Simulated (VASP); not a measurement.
# TaCo3 (Pm-3m) in VASP: further runs, part 2 of 2

VASP 6.6.1.

### 3 Single point, PBEsol, collinear spin, typed start (volume scaled by 0.96)

INCAR

```
PREC     = Accurate       # precision mode
ENCUT    = 520            # plane-wave cutoff, eV
EDIFF    = 1E-6           # SCF threshold, eV
ISMEAR   = -1             # smearing method
SIGMA    = 0.05           # smearing width, eV
LREAL    = False          # projectors in reciprocal space
LASPH    = True           # aspherical terms in the spheres
NELM     = 150            # most SCF steps
ALGO     = Fast           # electronic algorithm
ISIF     = 2              # what is computed and relaxed
LWAVE    = False          # write WAVECAR
LCHARG   = False          # write CHGCAR
ISPIN    = 2              # spin polarisation
MAGMOM   = 0 2 2 2        # initial moments
LORBIT   = 11             # projections on sites
LMAXMIX  = 4              # l up to which the mixer works
GGA      = PS             # functional
NBANDS   = 31             # bands
```

KPOINTS

```
regular mesh
0
Gamma
  7 7 7
```

POSCAR

```
TaCo3
1.0
    3.6203993251      0.0000000000      0.0000000000
    0.0000000000      3.6203993251      0.0000000000
    0.0000000000      0.0000000000      3.6203993251
Ta Co
1 3
Direct
    0.0000000000      0.0000000000      0.0000000000
    0.5000000000      0.5000000000      0.0000000000
    0.5000000000      0.0000000000      0.5000000000
    0.0000000000      0.5000000000      0.5000000000
```

Potentials or basis: VASP PAW PBE potentials, release 64 (Ta_pv, Co).

Run with:

```bash
> cat potpaw_PBE.64/Ta_pv/POTCAR potpaw_PBE.64/Co/POTCAR > POTCAR
> mpirun -np 1 vasp_std > vasp.out
```

OUTCAR:

```text
PREC = Accurate
   ENCUT = 520
   EDIFF = 1E-6
   ISMEAR = -1
   LREAL = False
   LASPH = True
   NELM = 150
   ISIF = 2
   ISPIN = 2
   LORBIT = 11
   GGA = PS

 ion  position               nearest neighbor table
   1  0.000  0.000  0.000-   2 2.56   3 2.56   4 2.56   3 2.56   4 2.56   2 2.56   4 2.56   4 2.56
                             2 2.56   3 2.56   3 2.56   2 2.56
   2  0.500  0.500  0.000-   1 2.56   3 2.56   4 2.56   3 2.56   4 2.56   1 2.56   3 2.56   3 2.56
                             1 2.56   4 2.56   4 2.56   1 2.56
   3  0.500  0.000  0.500-   1 2.56   2 2.56   4 2.56   1 2.56   2 2.56   2 2.56   4 2.56   2 2.56
                             1 2.56   4 2.56   1 2.56   4 2.56
   4  0.000  0.500  0.500-   1 2.56   2 2.56   3 2.56   1 2.56   2 2.56   1 2.56   3 2.56   1 2.56
                             2 2.56   3 2.56   2 2.56   3 2.56

  LATTYP: Found a simple cubic cell.
 ALAT       =     3.6203993251

  Lattice vectors:

 A1 = (   3.6203993251,   0.0000000000,   0.0000000000)
 A2 = (   0.0000000000,   3.6203993251,   0.0000000000)
 A3 = (   0.0000000000,   0.0000000000,   3.6203993251)

Analysis of symmetry for initial positions (statically):
=====================================================================
 Subroutine PRICEL returns:
 Original cell was already a primitive cell.

 Routine SETGRP: Setting up the symmetry group for a
 simple cubic supercell.

 Subroutine GETGRP returns: Found 48 space group operations
 (whereof 48 operations were pure point group operations)
 out of a pool of 48 trial point group operations.

The static configuration has the point symmetry O_h .

Analysis of symmetry for dynamics (positions and initial velocities):
=====================================================================
 Subroutine PRICEL returns:
 Original cell was already a primitive cell.

 Routine SETGRP: Setting up the symmetry group for a
 simple cubic supercell.

 Subroutine GETGRP returns: Found 48 space group operations
[... 164 lines left out ...]
  energy without entropy =      -36.82367900  energy(sigma->0) =      -36.83950530

 E-fermi :   9.0909     XC(G=0): -13.6431

 val. band max:        9.0545034565   @ k =   0.2857   0.0000   0.0000
 cond. band min:       9.1222931251   @ k =   0.2857   0.2857   0.0000
 fundamental gap:      0.0677896686
 Fermi energy:         9.0908812068

 spin component 1

 k-point     1 :       0.0000    0.0000    0.0000
  band No.  band energies     occupation
      1     -25.0891      1.00000
      2     -25.0891      1.00000
      3     -25.0891      1.00000
      4       0.2488      1.00000
      5       3.9015      1.00000
      6       3.9015      1.00000
[... 669 lines left out ...]
     30      19.7532      0.00000
     31      20.1317      0.00000
 Fermi energy:         9.0908812068

 spin component 2

 k-point     1 :       0.0000    0.0000    0.0000
  band No.  band energies     occupation
      1     -25.0891      1.00000
      2     -25.0891      1.00000
      3     -25.0891      1.00000
      4       0.2487      1.00000
      5       3.9015      1.00000
      6       3.9015      1.00000
[... 669 lines left out ...]
     30      19.7532      0.00000
     31      20.1317      0.00000

------------------------ aborting loop because EDIFF is reached ----------------------------------------

  FORCE on cell =-STRESS in cart. coord.  units (eV):
  Direction    XX          YY          ZZ          XY          YZ          ZX
  --------------------------------------------------------------------------------------
  -------------------------------------------------------------------------------------
  Total       -2.0686902     -2.0686902     -2.0686902     -0.0000000     -0.0000000     -0.0000000
  in kB      -69.8452091    -69.8452091    -69.8452091     -0.0000000     -0.0000000     -0.0000000
  external PRESSURE =     -69.8452091 kB  Pullay stress =       0.0000000 kB

 VOLUME and BASIS-vectors are now :
 -----------------------------------------------------------------------------
  energy-cutoff  :      520.00
  volume of cell :       47.45
      direct lattice vectors                 reciprocal lattice vectors
     3.620399325  0.000000000  0.000000000     0.276212625  0.000000000  0.000000000
     0.000000000  3.620399325  0.000000000     0.000000000  0.276212625  0.000000000
     0.000000000  0.000000000  3.620399325     0.000000000  0.000000000  0.276212625

 POSITION                                       TOTAL-FORCE (eV/Angst)
 -----------------------------------------------------------------------------------
      0.00000      0.00000      0.00000         0.000000      0.000000      0.000000
      1.81020      1.81020      0.00000         0.000000      0.000000      0.000000
      1.81020      0.00000      1.81020         0.000000      0.000000      0.000000
      0.00000      1.81020      1.81020         0.000000      0.000000      0.000000
 -----------------------------------------------------------------------------------
    total drift:                                0.000000      0.000000      0.000000

  FREE ENERGIE OF THE ION-ELECTRON SYSTEM (eV)
  ---------------------------------------------------
  free  energy   TOTEN  =       -36.8553315927 eV

  energy  without entropy=      -36.8236790024  energy(sigma->0) =      -36.83950530

 total charge

# of ion       s       p       d       tot
------------------------------------------
    1        0.413   6.220   2.348   8.981
    2        0.509   0.548   7.366   8.423
    3        0.509   0.548   7.366   8.423
    4        0.509   0.548   7.366   8.423
--------------------------------------------------
tot          1.939   7.865  24.447  34.251

 magnetization (x)

# of ion       s       p       d       tot
------------------------------------------
    1       -0.000  -0.000  -0.000  -0.000
    2       -0.000  -0.000   0.000   0.000
    3       -0.000  -0.000   0.000   0.000
    4       -0.000  -0.000   0.000   0.000
--------------------------------------------------
tot         -0.000  -0.000   0.001   0.001
```

OSZICAR:

```text
N       E                     dE             d eps       ncg     rms          rms(c)
DAV:   1     0.284508555664E+03    0.28451E+03   -0.17284E+04  2496   0.156E+03
DAV:   2    -0.226713121405E+02   -0.30718E+03   -0.29030E+03  2515   0.351E+02
DAV:   3    -0.408215751724E+02   -0.18150E+02   -0.17127E+02  2893   0.102E+02
[... 11 lines left out ...]
RMM:  15    -0.368553228481E+02   -0.69141E-04   -0.16273E-04  3011   0.826E-02    0.492E-02
RMM:  16    -0.368553248441E+02   -0.19959E-05   -0.60158E-05  3256   0.406E-02    0.265E-02
RMM:  17    -0.368553299645E+02   -0.51204E-05   -0.20740E-05  3014   0.287E-02    0.895E-03
RMM:  18    -0.368553312844E+02   -0.13200E-05   -0.91609E-06  2786   0.150E-02    0.209E-03
RMM:  19    -0.368553315927E+02   -0.30828E-06   -0.17155E-06  1719   0.768E-03
   1 F= -.36855332E+02 E0= -.36839505E+02  d E =-.316526E-01  mag=     0.0002
```

stdout:

```text
POSCAR found type information on POSCAR TaCo
 POSCAR found :  2 types and       4 ions
 scaLAPACK will be used
 -----------------------------------------------------------------------------
|                                                                             |
|                                                                             |
|     You enforced a specific xc type in the INCAR file but a different       |
|     I HOPE YOU KNOW WHAT YOU ARE DOING!                                     |
|                                                                             |
 -----------------------------------------------------------------------------

 LDA part: xc-table for (Slater+PW92), standard interpolation
 POSCAR, INCAR and KPOINTS ok, starting setup
 FFT: planning ... GRIDC
 FFT: planning ... GRID_SOFT
 FFT: planning ... GRID
 WAVECAR not read
 entering main loop
```

It took 50 s on 1 thread of AMD EPYC 9R45 (Zen 5), shared host; peak memory 0.17 GiB.

Results:

```
Free energy                                           : -36.8553 eV
Pressure                                              : -7.0 GPa
Band gap on the k mesh                                : none (metal or under the smearing width)
Net moment                                            : 0.00 μB per cell
Valence electrons inside the program's atomic spheres : Ta 8.98; Co 8.42
```

Caveat: the starting moments collapsed, and a magnetic state may lie lower; the PAW data sets were made with another functional, which shifts forces and pressure a little. The run has no spin-orbit coupling, so splittings on Ta are missing.

### 4 Single point, PBEsol, collinear spin, typed start (volume scaled by 0.98)

INCAR

```
SYSTEM = TaCo3
PREC = Accurate
ENCUT = 520
EDIFF = 1E-6
ISMEAR = -1
SIGMA = 0.05
LREAL = .False.
LASPH = .True.
NELM = 150
ALGO = Fast
ISIF = 2
LWAVE = .False.
LCHARG = .False.
ISPIN = 2
MAGMOM = 0 2 2 2
LORBIT = 11
LMAXMIX = 4
GGA = PS
NBANDS = 31
```

KPOINTS

```
Automatic mesh
0
Gamma
  7 7 7
  0 0 0
```

POSCAR

```
TaCo3
1.0
    3.6453683854      0.0000000000      0.0000000000
    0.0000000000      3.6453683854      0.0000000000
    0.0000000000      0.0000000000      3.6453683854
Ta Co
1 3
Direct
    0.0000000000      0.0000000000      0.0000000000
    0.5000000000      0.5000000000      0.0000000000
    0.5000000000      0.0000000000      0.5000000000
    0.0000000000      0.5000000000      0.5000000000
```

Potentials or basis: VASP PAW PBE potentials, release 64 (Ta_pv, Co).

Run with:

```bash
> cat potpaw_PBE.64/Ta_pv/POTCAR potpaw_PBE.64/Co/POTCAR > POTCAR
> mpirun -np 1 vasp_std > vasp.out
```

OUTCAR:

```text
SYSTEM = TaCo3
   PREC = Accurate
   ENCUT = 520
   EDIFF = 1E-6
   ISMEAR = -1
   LREAL = .False.
   LASPH = .True.
   NELM = 150
   ISIF = 2
   ISPIN = 2
   LORBIT = 11
   GGA = PS

 ion  position               nearest neighbor table
   1  0.000  0.000  0.000-   2 2.58   3 2.58   4 2.58   3 2.58   4 2.58   2 2.58   4 2.58   4 2.58
                             2 2.58   3 2.58   3 2.58   2 2.58
   2  0.500  0.500  0.000-   1 2.58   3 2.58   4 2.58   3 2.58   4 2.58   1 2.58   3 2.58   3 2.58
                             1 2.58   4 2.58   4 2.58   1 2.58
   3  0.500  0.000  0.500-   1 2.58   2 2.58   4 2.58   1 2.58   2 2.58   2 2.58   4 2.58   2 2.58
                             1 2.58   4 2.58   1 2.58   4 2.58
   4  0.000  0.500  0.500-   1 2.58   2 2.58   3 2.58   1 2.58   2 2.58   1 2.58   3 2.58   1 2.58
                             2 2.58   3 2.58   2 2.58   3 2.58

  LATTYP: Found a simple cubic cell.
 ALAT       =     3.6453683854

  Lattice vectors:

 A1 = (   3.6453683854,   0.0000000000,   0.0000000000)
 A2 = (   0.0000000000,   3.6453683854,   0.0000000000)
 A3 = (   0.0000000000,   0.0000000000,   3.6453683854)

Analysis of symmetry for initial positions (statically):
=====================================================================
[... 1564 lines left out ...]
  -------------------------------------------------------------------------------------
  Total       -3.5333401     -3.5333401     -3.5333401      0.0000000     -0.0000000     -0.0000000
  in kB     -116.8615803   -116.8615803   -116.8615803      0.0000000     -0.0000000     -0.0000000
  external PRESSURE =    -116.8615803 kB  Pullay stress =       0.0000000 kB

 VOLUME and BASIS-vectors are now :
 -----------------------------------------------------------------------------
  energy-cutoff  :      520.00
  volume of cell :       48.44
      direct lattice vectors                 reciprocal lattice vectors
     3.645368385  0.000000000  0.000000000     0.274320698  0.000000000  0.000000000
     0.000000000  3.645368385  0.000000000     0.000000000  0.274320698  0.000000000
     0.000000000  0.000000000  3.645368385     0.000000000  0.000000000  0.274320698

 POSITION                                       TOTAL-FORCE (eV/Angst)
 -----------------------------------------------------------------------------------
      0.00000      0.00000      0.00000         0.000000      0.000000      0.000000
      1.82268      1.82268      0.00000         0.000000      0.000000      0.000000
      1.82268      0.00000      1.82268         0.000000      0.000000      0.000000
      0.00000      1.82268      1.82268         0.000000      0.000000      0.000000
 -----------------------------------------------------------------------------------
    total drift:                                0.000000      0.000000      0.000000

  FREE ENERGIE OF THE ION-ELECTRON SYSTEM (eV)
  ---------------------------------------------------
  free  energy   TOTEN  =       -36.7974410260 eV

  energy  without entropy=      -36.7646010820  energy(sigma->0) =      -36.78102105

 total charge

# of ion       s       p       d       tot
------------------------------------------
    1        0.407   6.212   2.319   8.938
    2        0.499   0.530   7.351   8.381
    3        0.499   0.530   7.351   8.381
    4        0.499   0.530   7.351   8.381
--------------------------------------------------
tot          1.905   7.803  24.371  34.080

 magnetization (x)

# of ion       s       p       d       tot
------------------------------------------
    1       -0.000  -0.000  -0.000  -0.000
    2       -0.000  -0.000   0.001   0.001
    3       -0.000  -0.000   0.001   0.001
    4       -0.000  -0.000   0.001   0.001
--------------------------------------------------
tot         -0.000  -0.000   0.002   0.002
```

Wall time 51 s (1 thread of AMD EPYC 9R45 (Zen 5), shared host); peak memory 0.16 GiB.

What came out:

| Item | Value |
| --- | --- |
| Free energy | -36.7974 eV |
| Pressure | -11.7 GPa |
| Band gap on the k mesh | none (metal or under the smearing width) |
| Net moment | 0.00 μB per cell |
| Valence electrons inside the program's atomic spheres | Ta 8.94; Co 8.38 |

Caveat: the starting moments collapsed, and a magnetic state may lie lower; the PAW data sets were made with another functional, which shifts forces and pressure a little. Spin-orbit coupling is left out, which matters for the levels of Ta.
